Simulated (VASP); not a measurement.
# CuPd (Pm-3m) in VASP: notebook

Runs on CuPd. Level: PBEsol. Tasks: single point.

Program: VASP 6.6.1. These are calculated values, not measurements. Logs are shortened: lines on timing, memory, paths and dates and some standing lists are left out, and cuts for length are marked.

## Step 1: The cell of the first run

The structure is cubic, space group Pm-3m (No. 221). The conventional cell has a = 2.988 Å, b = 2.988 Å, c = 2.988 Å, α = 90.00°, β = 90.00°, γ = 90.00°. Within 3.4 Å of Cu (site symmetry m-3m) lie 8 Pd at 2.59 Å and 6 Cu at 2.99 Å. Pd (site symmetry m-3m) has 8 Cu at 2.59 Å and 6 Pd at 2.99 Å within 3.4 Å.

## Step 2: Single point, PBEsol

File INCAR:

```
PREC = Accurate ; ENCUT = 520
EDIFF = 1E-6 ; ISMEAR = 0
SIGMA = 0.1 ; LREAL = False
LASPH = True ; NELM = 100
ALGO = Normal ; ISIF = 2
LWAVE = False ; LCHARG = False
GGA = PS ; NBANDS = 18
```

File KPOINTS:

```
regular mesh
0
Gamma
  14 14 14
```

File POSCAR:

```
CuPd
1.0
    2.9880000000      0.0000000000      0.0000000000
    0.0000000000      2.9880000000      0.0000000000
    0.0000000000      0.0000000000      2.9880000000
Cu Pd
1 1
Direct
    0.0000000000      0.0000000000      0.0000000000
    0.5000000000      0.5000000000      0.5000000000
```

Potentials or basis: VASP PAW PBE potentials, release 64 (Cu, Pd).

The run is started by

```console
$ cat potpaw_PBE.64/Cu/POTCAR potpaw_PBE.64/Pd/POTCAR > POTCAR
$ mpirun -np 1 vasp_std > vasp.out
```

OUTCAR:

```text
PREC = Accurate
   ENCUT = 520
   EDIFF = 1E-6
   ISMEAR = 0
   LREAL = False
   LASPH = True
   NELM = 100
   ISIF = 2
   GGA = PS

 ion  position               nearest neighbor table
   1  0.000  0.000  0.000-   2 2.59   2 2.59   2 2.59   2 2.59   2 2.59   2 2.59   2 2.59   2 2.59

   2  0.500  0.500  0.500-   1 2.59   1 2.59   1 2.59   1 2.59   1 2.59   1 2.59   1 2.59   1 2.59

  LATTYP: Found a simple cubic cell.
 ALAT       =     2.9880000000

  Lattice vectors:

 A1 = (   2.9880000000,   0.0000000000,   0.0000000000)
 A2 = (   0.0000000000,   2.9880000000,   0.0000000000)
 A3 = (   0.0000000000,   0.0000000000,   2.9880000000)

Analysis of symmetry for initial positions (statically):
=====================================================================
 Subroutine PRICEL returns:
 Original cell was already a primitive cell.

 Routine SETGRP: Setting up the symmetry group for a
 simple cubic supercell.

 Subroutine GETGRP returns: Found 48 space group operations
 (whereof 48 operations were pure point group operations)
 out of a pool of 48 trial point group operations.

The static configuration has the point symmetry O_h .

Analysis of symmetry for dynamics (positions and initial velocities):
=====================================================================
 Subroutine PRICEL returns:
 Original cell was already a primitive cell.

 Routine SETGRP: Setting up the symmetry group for a
 simple cubic supercell.

 Subroutine GETGRP returns: Found 48 space group operations
 (whereof 48 operations were pure point group operations)
 out of a pool of 48 trial point group operations.

The dynamic configuration has the point symmetry O_h .

 Subroutine INISYM returns: Found 48 space group operations
 (whereof 48 operations are pure point group operations),
 and found     1 'primitive' translations

----------------------------------------------------------------------------------------

                                     Primitive cell

  volume of cell :      26.6773

  direct lattice vectors                    reciprocal lattice vectors
     2.988000000  0.000000000  0.000000000     0.334672021  0.000000000  0.000000000
     0.000000000  2.988000000  0.000000000     0.000000000  0.334672021  0.000000000
     0.000000000  0.000000000  2.988000000     0.000000000  0.000000000  0.334672021

  length of vectors
     2.988000000  2.988000000  2.988000000     0.334672021  0.334672021  0.334672021

  position of ions in fractional coordinates (direct lattice)
     0.000000000  0.000000000  0.000000000
     0.500000000  0.500000000  0.500000000

  ion indices of the primitive-cell ions
   primitive index   ion index
                 1           1
                 2           2

----------------------------------------------------------------------------------------

 KPOINTS: regular mesh

Automatic generation of k-mesh.
 Grid dimensions read from file:
 generate k-points for:   14   14   14

 Generating k-lattice:

  Cartesian coordinates                     Fractional coordinates (reciprocal lattice)
     0.023905144  0.000000000  0.000000000     0.071428571  0.000000000  0.000000000
     0.000000000  0.023905144  0.000000000     0.000000000  0.071428571  0.000000000
     0.000000000  0.000000000  0.023905144     0.000000000  0.000000000  0.071428571

  Length of vectors
     0.023905144  0.023905144  0.023905144

  Shift w.r.t. Gamma in fractional coordinates (k-lattice)
     0.000000000  0.000000000  0.000000000

 Subroutine IBZKPT returns following result:
 ===========================================

 Found    120 irreducible k-points:

 Following reciprocal coordinates:
            Coordinates               Weight
  0.000000  0.000000  0.000000      1.000000
  0.071429  0.000000  0.000000      6.000000
  0.142857  0.000000  0.000000      6.000000
  0.214286  0.000000  0.000000      6.000000
  0.285714  0.000000  0.000000      6.000000
  0.357143  0.000000  0.000000      6.000000
[... 16 lines left out ...]
  0.285714  0.214286  0.000000     24.000000
  0.357143  0.214286  0.000000     24.000000
 [... further k-points ...]
   k-points           NKPTS =    120   k-points in BZ     NKDIM =    120   number of bands    NBANDS=     18
   number of dos      NEDOS =    301   number of ions     NIONS =      2
   total plane-waves  NPLWV =  13824
   dimension x,y,z NGX =    24 NGY =   24 NGZ =   24
   dimension x,y,z NGXF=    48 NGYF=   48 NGZF=   48
   ions per type =               1   1
   NGX,Y,Z   is equivalent  to a cutoff of  13.35, 13.35, 13.35 a.u.
   NGXF,Y,Z  is equivalent  to a cutoff of  26.71, 26.71, 26.71 a.u.
 SYSTEM =  unknown system
   PREC   = accura    normal or accurate (medium, high low for compatibility)
   ISTART =      0    job   : 0-new  1-cont  2-samecut
   ICHARG =      2    charge: 1-file 2-atom 10-const
   ISPIN  =      1    spin polarized calculation?
   LNONCOLLINEAR =      F non collinear calculations
   LSORBIT =      F    spin-orbit coupling
   LASPH  =      T    aspherical Exc in radial PAW
   ENCUT  =  520.0 eV  38.22 Ry    6.18 a.u.   5.56  5.56  5.56*2*pi/ulx,y,z
   NELM   =    100;   NELMIN=  2; NELMDL= -5     # of ELM steps
   EDIFF  = 0.1E-05   stopping-criterion for ELM
   LREAL  =      F    real-space projection
[... 7 lines left out ...]
   TEBEG  =    0.0;   TEEND  =   0.0 temperature during run
   PSTRESS=    0.0 pullay stress
   NELECT =      21.0000    total number of electrons
   NUPDOWN=      -1.0000    fix difference up-down
   EMIN   =  10.00;   EMAX   =-10.00  energy-range for DOS
   EFERMI =   0.00;   METHOD = LEGACY
   ISMEAR =     0;   SIGMA  =   0.10  broadening in eV -4-tet -1-fermi 0-gaus
   EFERMI_NEDOS =   21; number of points for ismear=-14 and -15
   IALGO  =     38    algorithm
   IMIX   =      4    mixing-type and parameters
     AMIX     =   0.40;   BMIX     =  1.00
     AMIX_MAG =   1.60;   BMIX_MAG =  1.00
  volume/ion in A,a.u.               =      13.34        90.01
  Fermi-wavevector in a.u.,A,eV,Ry     =   1.511590  2.856491 31.088010  2.284904
  Thomas-Fermi vector in A             =   2.621627
   LORBIT       =      0    0 simple, 1 ext, 2 COOP (PROOUT), +10 PAW based schemes
   GGA     = PS    functional components
   LHFCALC =     F    Hartree Fock is set to
   AEXX    =    0.0000 exact exchange contribution
   IVDW    =     0    specifies the selected vdW correction
   LEPSILON=     F    determine dielectric tensor
   LRPA    =     F    only Hartree local field effects (RPA)
 non-spin polarized calculation
 Gauss-broadening in eV      SIGMA  =   0.10
  energy-cutoff  :      520.00
  volume of cell :       26.68
 maximum number of plane-waves:       739
 NGX is ok and might be reduce to    24
   NGX = 11   NGY = 11   NGZ = 11

 number of electron      21.0000025 magnetization

 Free energy of the ion-electron system (eV)
  ---------------------------------------------------
  ext. energy  EPLUGINS =         0.00000000
  ---------------------------------------------------
  free energy    TOTEN  =       -10.48787909 eV

  energy without entropy =      -10.48047295  energy(sigma->0) =      -10.48417602

 E-fermi :   8.1564     XC(G=0): -13.1279

 val. band max:        8.1470427377   @ k =   0.5000   0.4286   0.0000
 cond. band min:       8.1671776115   @ k =   0.3571   0.3571   0.0000
 fundamental gap:      0.0201348738
 Fermi energy:         8.1563953258

 k-point     1 :       0.0000    0.0000    0.0000
  band No.  band energies     occupation
      1       0.3718      2.00000
      2       3.6699      2.00000
      3       3.6699      2.00000
      4       5.7545      2.00000
      5       5.7545      2.00000
      6       5.7545      2.00000
[... 10 lines left out ...]
     17      25.1060      0.00000
     18      30.2190      0.00000

 k-point     2 :       0.0714    0.0000    0.0000
  band No.  band energies     occupation
      1       0.4702      2.00000
      2       3.7091      2.00000
      3       3.7198      2.00000
      4       5.7535      2.00000
      5       5.7535      2.00000
      6       5.7800      2.00000
[... 10 lines left out ...]
     17      25.6063      0.00000
     18      30.0392      0.00000

 k-point     3 :       0.1429    0.0000    0.0000
  band No.  band energies     occupation
      1       0.7603      2.00000
      2       3.8245      2.00000
      3       3.8595      2.00000
      4       5.7534      2.00000
      5       5.7534      2.00000
      6       5.8552      2.00000
[... 10 lines left out ...]
     17      27.2958      0.00000
     18      29.6280      0.00000

 k-point     4 :       0.2143    0.0000    0.0000
  band No.  band energies     occupation
      1       1.2263      2.00000
      2       4.0104      2.00000
      3       4.0583      2.00000
      4       5.7619      2.00000
      5       5.7619      2.00000
      6       5.9757      2.00000
[... 10 lines left out ...]
     17      29.2053      0.00000
     18      29.5862      0.00000

 k-point     5 :       0.2857    0.0000    0.0000
  band No.  band energies     occupation
      1       1.8382      2.00000
      2       4.2556      2.00000
      3       4.2619      2.00000
      4       5.7903      2.00000
      5       5.7903      2.00000
      6       6.1338      2.00000
[... 10 lines left out ...]
     17      28.6830      0.00000
     18      28.6832      0.00000

 k-point     6 :       0.3571    0.0000    0.0000
  band No.  band energies     occupation
      1       2.5426      2.00000
      2       4.3895      2.00000
      3       4.5411      2.00000
      4       5.8512      2.00000
      5       5.8512      2.00000
      6       6.1868      2.00000
[... 307 lines left out ...]
 k-point    21 :       0.5000    0.1429    0.0000
  band No.  band energies     occupation
      1       3.8409      2.00000
      2       3.9570      2.00000
      3       5.0816      2.00000
      4       5.5895      2.00000
      5       5.6212      2.00000
      6       5.7923      2.00000
[... 10 lines left out ...]
     17      24.6810      0.00000
     18      27.2184      0.00000

 k-point    22 :       0.2143    0.2143    0.0000
  band No.  band energies     occupation
      1       1.9704      2.00000
      2       4.1782      2.00000
      3       4.5208      2.00000
      4       5.3703      2.00000
      5       5.6927      2.00000
      6       6.4092      2.00000
[... 10 lines left out ...]
     17      27.9898      0.00000
     18      28.6321      0.00000

 k-point    23 :       0.2857    0.2143    0.0000
  band No.  band energies     occupation
      1       2.4619      2.00000
      2       4.2262      2.00000
      3       4.8101      2.00000
      4       5.2868      2.00000
      5       5.7318      2.00000
      6       6.1211      2.00000
[... 10 lines left out ...]
     17      27.6170      0.00000
     18      29.0483      0.00000

 k-point    24 :       0.3571    0.2143    0.0000
  band No.  band energies     occupation
      1       2.9741      2.00000
      2       4.2004      2.00000
      3       5.0830      2.00000
      4       5.2544      2.00000
      5       5.8174      2.00000
      6       5.8270      2.00000
[... 10 lines left out ...]
     17      27.0684      0.00000
     18      27.6651      0.00000

 [... further k-points ...]

------------------------ aborting loop because EDIFF is reached ----------------------------------------

  FORCE on cell =-STRESS in cart. coord.  units (eV):
  Direction    XX          YY          ZZ          XY          YZ          ZX
  --------------------------------------------------------------------------------------
  -------------------------------------------------------------------------------------
  Total       -0.7357066     -0.7357066     -0.7357066      0.0000000      0.0000000      0.0000000
  in kB      -44.1848542    -44.1848542    -44.1848542      0.0000000      0.0000000      0.0000000
  external PRESSURE =     -44.1848542 kB  Pullay stress =       0.0000000 kB

 VOLUME and BASIS-vectors are now :
 -----------------------------------------------------------------------------
  energy-cutoff  :      520.00
  volume of cell :       26.68
      direct lattice vectors                 reciprocal lattice vectors
     2.988000000  0.000000000  0.000000000     0.334672021  0.000000000  0.000000000
     0.000000000  2.988000000  0.000000000     0.000000000  0.334672021  0.000000000
     0.000000000  0.000000000  2.988000000     0.000000000  0.000000000  0.334672021

 POSITION                                       TOTAL-FORCE (eV/Angst)
 -----------------------------------------------------------------------------------
      0.00000      0.00000      0.00000         0.000000      0.000000      0.000000
      1.49400      1.49400      1.49400         0.000000      0.000000      0.000000
 -----------------------------------------------------------------------------------
    total drift:                                0.000000      0.000000     -0.000000

  FREE ENERGIE OF THE ION-ELECTRON SYSTEM (eV)
  ---------------------------------------------------
  free  energy   TOTEN  =       -10.4878790858 eV

  energy  without entropy=      -10.4804729496  energy(sigma->0) =      -10.48417602
```

Wall time 65 s (1 thread of Intel Xeon 8259CL, shared host); peak memory 0.19 GiB.

What came out:

```yaml
Free_energy: -10.4879 eV
Pressure: -4.4 GPa
Band_gap_on_the_k_mesh: zero (an odd number of electrons rules out a gap without spin polarisation)
```

Caveat: the cell stands under tension; the PAW data sets were made with another functional, which shifts forces and pressure a little.

(Continued in part 2 of 2.)
